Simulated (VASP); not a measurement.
# LuZn (Pm-3m) in VASP: notebook

The runs below take LuZn through single point, with r2SCAN.

All numbers are computed with VASP 6.6.1; they aren't measurements. Logs are shortened: lines on timing, memory, paths and dates and some standing lists are left out, and cuts for length are marked.

**1. The cell of the first run**

It takes space group Pm-3m (No. 221, cubic). Conventional cell: a = 3.460 Å, b = 3.460 Å, c = 3.460 Å, α = 90.00°, β = 90.00°, γ = 90.00°. Lu (site symmetry m-3m) has 8 Zn at 3.00 Å and 6 Lu at 3.46 Å within 3.9 Å. Zn (site symmetry m-3m) has 8 Lu at 3.00 Å and 6 Zn at 3.46 Å within 3.9 Å.

**2. Single point, r2SCAN**

The input, POSCAR:

```
LuZn
1.0
    3.4597482155      0.0000000000      0.0000000000
    0.0000000000      3.4597482155      0.0000000000
    0.0000000000      0.0000000000      3.4597482155
Lu Zn
1 1
Direct
    0.0000000000      0.0000000000      0.0000000000
    0.5000000000      0.5000000000      0.5000000000
```

The input, INCAR.step1:

```
SYSTEM = LuZn
PREC = Accurate
ENCUT = 520
ISMEAR = -1
SIGMA = 0.1
LREAL = .False.
LASPH = .True.
NELM = 80
NBANDS = 26
GGA = PE
ALGO = Normal
EDIFF = 1E-4
LWAVE = .True.
LCHARG = .False.
```

The input, INCAR.step2:

```
SYSTEM = LuZn
PREC = Accurate
ENCUT = 520
EDIFF = 1E-7
ISMEAR = -1
SIGMA = 0.1
LREAL = .False.
LASPH = .True.
NELM = 80
ALGO = Normal
ISIF = 2
LWAVE = .False.
LCHARG = .False.
METAGGA = R2SCAN
LMIXTAU = .True.
NBANDS = 26
ISTART = 1
```

The input, KPOINTS:

```
Automatic mesh
0
Gamma
  9 9 9
  0 0 0
```

Potentials or basis: VASP PAW PBE potentials, release 64 (Lu, Zn).

Launch:

```console
$ cat potpaw_PBE.64/Lu/POTCAR potpaw_PBE.64/Zn/POTCAR > POTCAR
$ cp INCAR.step1 INCAR
$ mpirun -np 1 vasp_std > vasp.out
$ cp INCAR.step2 INCAR
$ mpirun -np 1 vasp_std > vasp.out
```

OUTCAR:

```text
SYSTEM = LuZn
   PREC = Accurate
   ENCUT = 520
   EDIFF = 1E-7
   ISMEAR = -1
   LREAL = .False.
   LASPH = .True.
   NELM = 80
   ISIF = 2
   METAGGA = R2SCAN
   ISTART = 1

 ion  position               nearest neighbor table
   1  0.000  0.000  0.000-   2 3.00   2 3.00   2 3.00   2 3.00   2 3.00   2 3.00   2 3.00   2 3.00

   2  0.500  0.500  0.500-   1 3.00   1 3.00   1 3.00   1 3.00   1 3.00   1 3.00   1 3.00   1 3.00

  LATTYP: Found a simple cubic cell.
 ALAT       =     3.4597482155

  Lattice vectors:

 A1 = (   3.4597482155,   0.0000000000,   0.0000000000)
 A2 = (   0.0000000000,   3.4597482155,   0.0000000000)
 A3 = (   0.0000000000,   0.0000000000,   3.4597482155)

Analysis of symmetry for initial positions (statically):
=====================================================================
 Subroutine PRICEL returns:
 Original cell was already a primitive cell.

 Routine SETGRP: Setting up the symmetry group for a
 simple cubic supercell.

 Subroutine GETGRP returns: Found 48 space group operations
 (whereof 48 operations were pure point group operations)
 out of a pool of 48 trial point group operations.

The static configuration has the point symmetry O_h .

Analysis of symmetry for dynamics (positions and initial velocities):
=====================================================================
 Subroutine PRICEL returns:
 Original cell was already a primitive cell.

 Routine SETGRP: Setting up the symmetry group for a
 simple cubic supercell.

 Subroutine GETGRP returns: Found 48 space group operations
 (whereof 48 operations were pure point group operations)
 out of a pool of 48 trial point group operations.

The dynamic configuration has the point symmetry O_h .

 Subroutine INISYM returns: Found 48 space group operations
 (whereof 48 operations are pure point group operations),
 and found     1 'primitive' translations

----------------------------------------------------------------------------------------

                                     Primitive cell

  volume of cell :      41.4127

  direct lattice vectors                    reciprocal lattice vectors
     3.459748215  0.000000000  0.000000000     0.289038374  0.000000000  0.000000000
     0.000000000  3.459748215  0.000000000     0.000000000  0.289038374  0.000000000
     0.000000000  0.000000000  3.459748215     0.000000000  0.000000000  0.289038374

  length of vectors
     3.459748215  3.459748215  3.459748215     0.289038374  0.289038374  0.289038374
[... 73 lines left out ...]
   ISTART =      1    job   : 0-new  1-cont  2-samecut
   ICHARG =      0    charge: 1-file 2-atom 10-const
   ISPIN  =      1    spin polarized calculation?
   LNONCOLLINEAR =      F non collinear calculations
   LSORBIT =      F    spin-orbit coupling
   LASPH  =      T    aspherical Exc in radial PAW
   ENCUT  =  520.0 eV  38.22 Ry    6.18 a.u.   6.43  6.43  6.43*2*pi/ulx,y,z
   NELM   =     80;   NELMIN=  2; NELMDL=  0     # of ELM steps
   EDIFF  = 0.1E-06   stopping-criterion for ELM
   LREAL  =      F    real-space projection
   EDIFFG = 0.1E-05   stopping-criterion for IOM
   NSW    =      0    number of steps for IOM
   IBRION =     -1    ionic relax: 0-MD 1-quasi-New 2-CG
   NFREE  =      0    steps in history (QN), initial steepest desc. (CG)
   ISIF   =      2    stress and relaxation
   ISYM   =      2    0-nonsym 1-usesym 2-fastsym
   POTIM  = 0.5000    time-step for ionic-motion
   TEBEG  =    0.0;   TEEND  =   0.0 temperature during run
   PSTRESS=    0.0 pullay stress
   NELECT =      37.0000    total number of electrons
   NUPDOWN=      -1.0000    fix difference up-down
   EMIN   =  10.00;   EMAX   =-10.00  energy-range for DOS
   EFERMI =   0.00;   METHOD = LEGACY
   ISMEAR =    -1;   SIGMA  =   0.10  broadening in eV -4-tet -1-fermi 0-gaus
   EFERMI_NEDOS =   21; number of points for ismear=-14 and -15
   IALGO  =     38    algorithm
   IMIX   =      4    mixing-type and parameters
     AMIX     =   0.40;   BMIX     =  1.00
     AMIX_MAG =   1.60;   BMIX_MAG =  1.00
  volume/ion in A,a.u.               =      20.71       139.73
  Fermi-wavevector in a.u.,A,eV,Ry     =   1.576755  2.979635 33.826215  2.486157
  Thomas-Fermi vector in A             =   2.677540
   LORBIT       =      0    0 simple, 1 ext, 2 COOP (PROOUT), +10 PAW based schemes
   METAGGA = R2SCAN    functional components
   LHFCALC =     F    Hartree Fock is set to
   AEXX    =    0.0000 exact exchange contribution
   IVDW    =     0    specifies the selected vdW correction
   LEPSILON=     F    determine dielectric tensor
   LRPA    =     F    only Hartree local field effects (RPA)
 non-spin polarized calculation
  energy-cutoff  :      520.00
  volume of cell :       41.41
 maximum number of plane-waves:      1141
 NGX is ok and might be reduce to    28
   NGX = 13   NGY = 13   NGZ = 13

 number of electron      36.9999985 magnetization

 Free energy of the ion-electron system (eV)
  ---------------------------------------------------
  ext. energy  EPLUGINS =         0.00000000
  ---------------------------------------------------
  free energy    TOTEN  =       -47.76081816 eV

  energy without entropy =      -47.72127165  energy(sigma->0) =      -47.74104490

 E-fermi :   2.7084     XC(G=0): -12.3624

 val. band max:        2.6074174233   @ k =   0.2222   0.2222   0.2222
 cond. band min:       2.8003092601   @ k =   0.1111   0.0000   0.0000
 fundamental gap:      0.1928918368
 Fermi energy:         2.7084446893

 k-point     1 :       0.0000    0.0000    0.0000
  band No.  band energies     occupation
      1     -55.3921      2.00000
      2     -25.2891      2.00000
      3     -25.2891      2.00000
      4     -25.2891      2.00000
      5      -5.6928      2.00000
      6      -4.8620      2.00000
[... 685 lines left out ...]
     25      10.7805      0.00000
     26      13.0645      0.00000

 [... further k-points ...]
[... 5 lines left out ...]
  --------------------------------------------------------------------------------------
  -------------------------------------------------------------------------------------
  Total        0.1351963      0.1351963      0.1351963     -0.0000000     -0.0000000     -0.0000000
  in kB        5.2304838      5.2304838      5.2304838     -0.0000000     -0.0000000     -0.0000000
  external PRESSURE =       5.2304838 kB  Pullay stress =       0.0000000 kB

 VOLUME and BASIS-vectors are now :
 -----------------------------------------------------------------------------
  energy-cutoff  :      520.00
  volume of cell :       41.41
      direct lattice vectors                 reciprocal lattice vectors
     3.459748215  0.000000000  0.000000000     0.289038374  0.000000000  0.000000000
     0.000000000  3.459748215  0.000000000     0.000000000  0.289038374  0.000000000
     0.000000000  0.000000000  3.459748215     0.000000000  0.000000000  0.289038374

 POSITION                                       TOTAL-FORCE (eV/Angst)
 -----------------------------------------------------------------------------------
      0.00000      0.00000      0.00000         0.000000      0.000000      0.000000
      1.72987      1.72987      1.72987         0.000000      0.000000      0.000000
 -----------------------------------------------------------------------------------
    total drift:                               -0.000000      0.000000      0.000000

  FREE ENERGIE OF THE ION-ELECTRON SYSTEM (eV)
  ---------------------------------------------------
  free  energy   TOTEN  =       -47.7608181605 eV

  energy  without entropy=      -47.7212716460  energy(sigma->0) =      -47.74104490
```

OSZICAR.step1:

```text
N       E                     dE             d eps       ncg     rms          rms(c)
DAV:   1     0.173080181949E+03    0.17308E+03   -0.15385E+04  2390   0.460E+03
DAV:   2     0.798586131649E+01   -0.16509E+03   -0.16048E+03  1908   0.437E+02
DAV:   3    -0.613591288896E+01   -0.14122E+02   -0.13930E+02  2088   0.103E+02
DAV:   4    -0.661240348798E+01   -0.47649E+00   -0.47409E+00  2464   0.168E+01
DAV:   5    -0.661954417083E+01   -0.71407E-02   -0.71337E-02  2192   0.208E+00    0.497E+00
DAV:   6    -0.636352776903E+01    0.25602E+00   -0.11576E+00  2392   0.179E+01    0.278E+00
DAV:   7    -0.633372611975E+01    0.29802E-01   -0.16163E-01  2312   0.642E+00    0.114E+00
DAV:   8    -0.632383768858E+01    0.98884E-02   -0.24832E-02  2616   0.158E+00    0.170E-01
DAV:   9    -0.632340257778E+01    0.43511E-03   -0.16002E-03  2854   0.687E-01    0.886E-02
DAV:  10    -0.632346230890E+01   -0.59731E-04   -0.32466E-04  2106   0.227E-01
   1 F= -.63234623E+01 E0= -.62983969E+01  d E =-.501308E-01
```

It took 9 min on 1 thread of Intel Xeon 8259CL, shared host; peak memory 0.2 GiB.

Results:

```yaml
Free_energy: -47.7608 eV
Pressure: 0.5 GPa
Band_gap_on_the_k_mesh: zero (an odd number of electrons rules out a gap without spin polarisation)
```

Caveat: the PAW data sets were made with another functional, which shifts forces and pressure a little; spin-orbit coupling is left out, which moves the levels of the heavy elements.

**3. Single point, r2SCAN**

This run uses another cell than the first one, of 19.46 Å³/atom.

The input, POSCAR:

```
LuZn
1.0
    3.3891212900      0.0000000000      0.0000000000
    0.0000000000      3.3891212900      0.0000000000
    0.0000000000      0.0000000000      3.3891212900
Lu Zn
1 1
Direct
    0.0000000000      0.0000000000      0.0000000000
    0.5000000000      0.5000000000      0.5000000000
```

The input, INCAR.step1:

```
PREC     = Accurate       # precision mode
ENCUT    = 520            # plane-wave cutoff, eV
ISMEAR   = -1             # smearing method
SIGMA    = 0.1            # smearing width, eV
LREAL    = F              # projectors in reciprocal space
LASPH    = T              # aspherical terms in the spheres
NELM     = 60             # most SCF steps
NBANDS   = 26             # bands
GGA      = PE             # functional
ALGO     = Normal         # electronic algorithm
EDIFF    = 1E-4           # SCF threshold, eV
LWAVE    = T              # write WAVECAR
LCHARG   = F              # write CHGCAR
```

The input, INCAR.step2:

```
PREC     = Accurate       # precision mode
ENCUT    = 520            # plane-wave cutoff, eV
EDIFF    = 1E-6           # SCF threshold, eV
ISMEAR   = -1             # smearing method
SIGMA    = 0.1            # smearing width, eV
LREAL    = F              # projectors in reciprocal space
LASPH    = T              # aspherical terms in the spheres
NELM     = 60             # most SCF steps
ALGO     = Normal         # electronic algorithm
ISIF     = 2              # what is computed and relaxed
LWAVE    = F              # write WAVECAR
LCHARG   = F              # write CHGCAR
METAGGA  = R2SCAN         # meta-GGA
LMIXTAU  = T            
NBANDS   = 26             # bands
ISTART   = 1
```

The input, KPOINTS:

```
regular mesh
0
Gamma
  10 10 10
```

Potentials or basis: VASP PAW PBE potentials, release 64 (Lu, Zn).

Launch:

```console
$ cat potpaw_PBE.64/Lu/POTCAR potpaw_PBE.64/Zn/POTCAR > POTCAR
$ cp INCAR.step1 INCAR
$ mpirun -np 1 vasp_std > vasp.out
$ cp INCAR.step2 INCAR
$ mpirun -np 1 vasp_std > vasp.out
```

Run time: 10 min. Hardware: 1 thread of Intel Xeon 8259CL, shared host; peak memory 0.22 GiB.

It converged, with:

```yaml
Free_energy: -47.7101 eV
Pressure: 5.7 GPa
Band_gap_on_the_k_mesh: zero (an odd number of electrons rules out a gap without spin polarisation)
```

Levels at points of the mesh, in eV from the Fermi level:
```
           k point  band 16  band 17  band 18  band 19  band 20  band 21  band 22  band 23
(0.00, 0.00, 0.00)    -5.17    -5.14     0.19     0.19     5.49     5.49     5.49     5.70
(0.50, 0.00, 0.00)    -5.12    -4.60    -4.59     0.76     1.90     1.90     5.86     7.22
(0.50, 0.50, 0.00)    -5.12    -4.38    -0.57    -0.57     0.09     3.72     3.72     7.40
(0.50, 0.50, 0.50)    -5.14    -2.34    -2.34    -2.34     0.32     5.82     5.82     5.82
```

Caveat: the cell stands under pressure; the PAW data sets were made with another functional, which shifts forces and pressure a little; spin-orbit coupling is left out, which moves the levels of the heavy elements.

[end of part 1 of 2]
